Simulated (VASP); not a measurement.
# Settings for PbSe: energy and pressure at two fixed cells

PbSe, R3m (no. 160), 2 atoms in the cell. BLYP; PAW potentials Pb_d, Se (PBE set). VASP 6.6.1.

Wanted: energy difference within 1 meV/atom; pressure within 0.1 GPa; forces within 0.005 eV/Å; gap on the mesh within 0.01 eV.

Second cell: the displaced cell, volume scaled by 1.03.

The series start from ENCUT (eV): 520; k mesh: 6 x 6 x 6; PREC and ADDGRID: Accurate; LASPH: yes; EDIFF (eV): 1e-7; ALGO and mixing: Normal; LREAL: no; GGA_COMPAT: no. Each series keeps the choices made before it, and each single choice may use up half of a tolerance. Times cover all steps of a run.

## ENCUT (eV)

| ENCUT (eV) | Energy difference (meV/atom) | Pressure (GPa) | Forces, largest deviation (eV/Å) | Gap on the mesh (eV) | Time (s) |
|---|---|---|---|---|---|
| 300 | -27.8 | 5.72 | 0.0001 | 0.409 | 61 |
| 350 | -27.7 | 5.77 | 0.0000 | 0.409 | 68 |
| 400 | -27.7 | 6.03 | 0.0001 | 0.409 | 89 |
| 450 | -27.8 | 6.08 | 0.0001 | 0.409 | 51 |
| 520 | -27.8 | 6.05 | 0.0000 | 0.409 | 156 |
| 600 | -27.7 | 6.09 | 0.0000 | 0.409 | 87 |
| 700 | -27.7 | 6.09 | 0.0000 | 0.409 | 97 |
| 800 (reference) | -27.7 | 6.09 | 0.0000 | 0.409 | 108 |

Chosen: 450, the loosest value from which every tighter one stays within half of the tolerance.

## k mesh

| k mesh | Energy difference (meV/atom) | Pressure (GPa) | Forces, largest deviation (eV/Å) | Gap on the mesh (eV) | Time (s) |
|---|---|---|---|---|---|
| 4 x 4 x 4 | -28.0 | 6.13 | 0.0325 | 0.408 | 37 |
| 6 x 6 x 6 | -27.8 | 6.08 | 0.0061 | 0.409 | 51 |
| 10 x 10 x 10 (reference) | -28.0 | 6.12 | 0.0000 | 0.407 | 105 |

Chosen: 10 x 10 x 10; the next looser run is off by more than half of the tolerance, so convergence isn't shown beyond this value.

## PREC and ADDGRID

| PREC and ADDGRID | Energy difference (meV/atom) | Pressure (GPa) | Forces, largest deviation (eV/Å) | Gap on the mesh (eV) | Time (s) |
|---|---|---|---|---|---|
| Low | -27.9 | 6.10 | 0.0008 | 0.407 | 58 |
| Normal | -28.0 | 6.12 | 0.0000 | 0.407 | 69 |
| Accurate | -28.0 | 6.12 | 0.0000 | 0.407 | 105 |
| Accurate, ADDGRID (reference) | -28.0 | 6.12 | 0.0000 | 0.407 | 118 |

Chosen: Low.

## LASPH

| LASPH | Energy difference (meV/atom) | Pressure (GPa) | Forces, largest deviation (eV/Å) | Gap on the mesh (eV) | Time (s) |
|---|---|---|---|---|---|
| no | -27.9 | 6.10 | 0.0001 | 0.407 | 63 |
| yes (reference) | -27.9 | 6.10 | 0.0000 | 0.407 | 58 |

Chosen: no.

## EDIFF (eV)

| EDIFF (eV) | Energy difference (meV/atom) | Pressure (GPa) | Forces, largest deviation (eV/Å) | Gap on the mesh (eV) | Time (s) |
|---|---|---|---|---|---|
| 0.0001 | -27.9 | 6.21 | 0.0001 | 0.405 | 42 |
| 1e-5 | -27.9 | 6.11 | 0.0000 | 0.407 | 44 |
| 1e-6 | -27.9 | 6.10 | 0.0000 | 0.407 | 48 |
| 1e-7 | -27.9 | 6.10 | 0.0000 | 0.407 | 63 |
| 1e-8 (reference) | -27.9 | 6.11 | 0.0000 | 0.407 | 51 |

Chosen: 1e-5.

## ALGO and mixing

| ALGO and mixing | Energy difference (meV/atom) | Pressure (GPa) | Forces, largest deviation (eV/Å) | Gap on the mesh (eV) | Time (s) |
|---|---|---|---|---|---|
| Normal | -27.9 | 6.11 | 0.0000 | 0.407 | 44 |
| Fast | -27.9 | 6.14 | 0.0002 | 0.407 | 71 |
| All | -27.9 | 6.16 | 0.0001 | 0.407 | 94 |
| Damped, TIME 0.4 | -27.9 | 6.18 | 0.0000 | 0.406 | 98 |

Chosen: Normal; no other choice that stays within half of the tolerance saves 30 % of the time.

All of these runs have EDIFF = 1e-5, as chosen above.

## LREAL

| LREAL | Energy difference (meV/atom) | Pressure (GPa) | Forces, largest deviation (eV/Å) | Gap on the mesh (eV) | Time (s) |
|---|---|---|---|---|---|
| no | -27.9 | 6.11 | 0.0000 | 0.407 | 44 |
| Auto | -23.1 | 6.34 | 0.0159 | 0.404 | 96 |

Chosen: no.

## GGA_COMPAT

| GGA_COMPAT | Energy difference (meV/atom) | Pressure (GPa) | Forces, largest deviation (eV/Å) | Gap on the mesh (eV) | Time (s) |
|---|---|---|---|---|---|
| no | -27.9 | 6.11 | 0.0000 | 0.407 | 44 |
| yes | -28.0 | 6.11 | 0.0000 | 0.407 | 70 |

Chosen: no.

## All choices together

| Input | Energy difference (meV/atom) | Pressure (GPa) | Forces, largest deviation (eV/Å) | Gap on the mesh (eV) | Time (s) |
|---|---|---|---|---|---|
| program defaults, coarse mesh (naive) | -24.8 | 4.90 | 0.0122 | 2.081 | 7.4 |
| chosen settings | -27.9 | 6.11 | 0.0008 | 0.407 | 44 |
| reference settings throughout | -28.0 | 6.14 | 0.0000 | 0.407 | 362 |

The chosen settings stay within the tolerance of the reference run, but the reference itself isn't shown to be converged in: k mesh.

Values of the reference run: Forces: 0.02393, 0.02393, 0.02393, -0.02393, -0.02393, -0.02393 eV/Å.

## The input

INCAR:
```
SYSTEM = PbSe
PREC = Low
ENCUT = 450
EDIFF = 1E-5
ISMEAR = 0
SIGMA = 0.02
LREAL = .False.
LASPH = .False.
GGA_COMPAT = .False.
ALGO = Normal
NELM = 150
ISIF = 2
LWAVE = .False.
LCHARG = .False.
GGA = B5
ALDAX = 1.0
AGGAX = 1.0
AGGAC = 1.0
ALDAC = 0.0
NBANDS = 17
KPAR = 2
```

KPOINTS:
```
Automatic mesh
0
Gamma
  10 10 10
  0 0 0
```

POSCAR.step1:
```
PbSe
1.0
    0.0000000000      3.0909554363      3.0909554363
    3.0909554363      0.0000000000      3.0909554363
    3.0909554363      3.0909554363      0.0000000000
Pb Se
1 1
Direct
    0.0000000000      0.0000000000      0.0000000000
    0.5047159100      0.5047159100      0.5047159100
```

POSCAR.step2:
```
PbSe
1.0
    0.0000000000      3.0606500000      3.0606500000
    3.0606500000      0.0000000000      3.0606500000
    3.0606500000      3.0606500000      0.0000000000
Pb Se
1 1
Direct
    0.0000000000      0.0000000000      0.0000000000
    0.5047159100      0.5047159100      0.5047159100
```

Commands (each step's output is kept before the next begins):
```
cat potpaw_PBE.64/Pb_d/POTCAR potpaw_PBE.64/Se/POTCAR > POTCAR
cp POSCAR.step1 POSCAR
mpirun -np 2 vasp_std > vasp.out
rm WAVECAR CHG
cp POSCAR.step2 POSCAR
mpirun -np 2 vasp_std > vasp.out
```

Limits: One atom is displaced by 0.05 Å on purpose; pressure, forces and gap belong to that cell (POSCAR.step2), and the energy difference is that of POSCAR.step1 less this one.

The chosen input took VASP 6.6.1 44 s on 2 cores (AMD EPYC 7R43 (Zen 3)), a shared host.

## An input that fails: cutoff far too low

It runs to its end, but against the unchanged starting input it is off by 163.2 meV/atom in the energy difference, 173.31 GPa in the pressure, 0.0004 eV/Å in the forces, 0.087 eV in the gap on the mesh.

Changes against the starting input:
```
(all steps)
- ENCUT = 520
+ ENCUT = 150
```
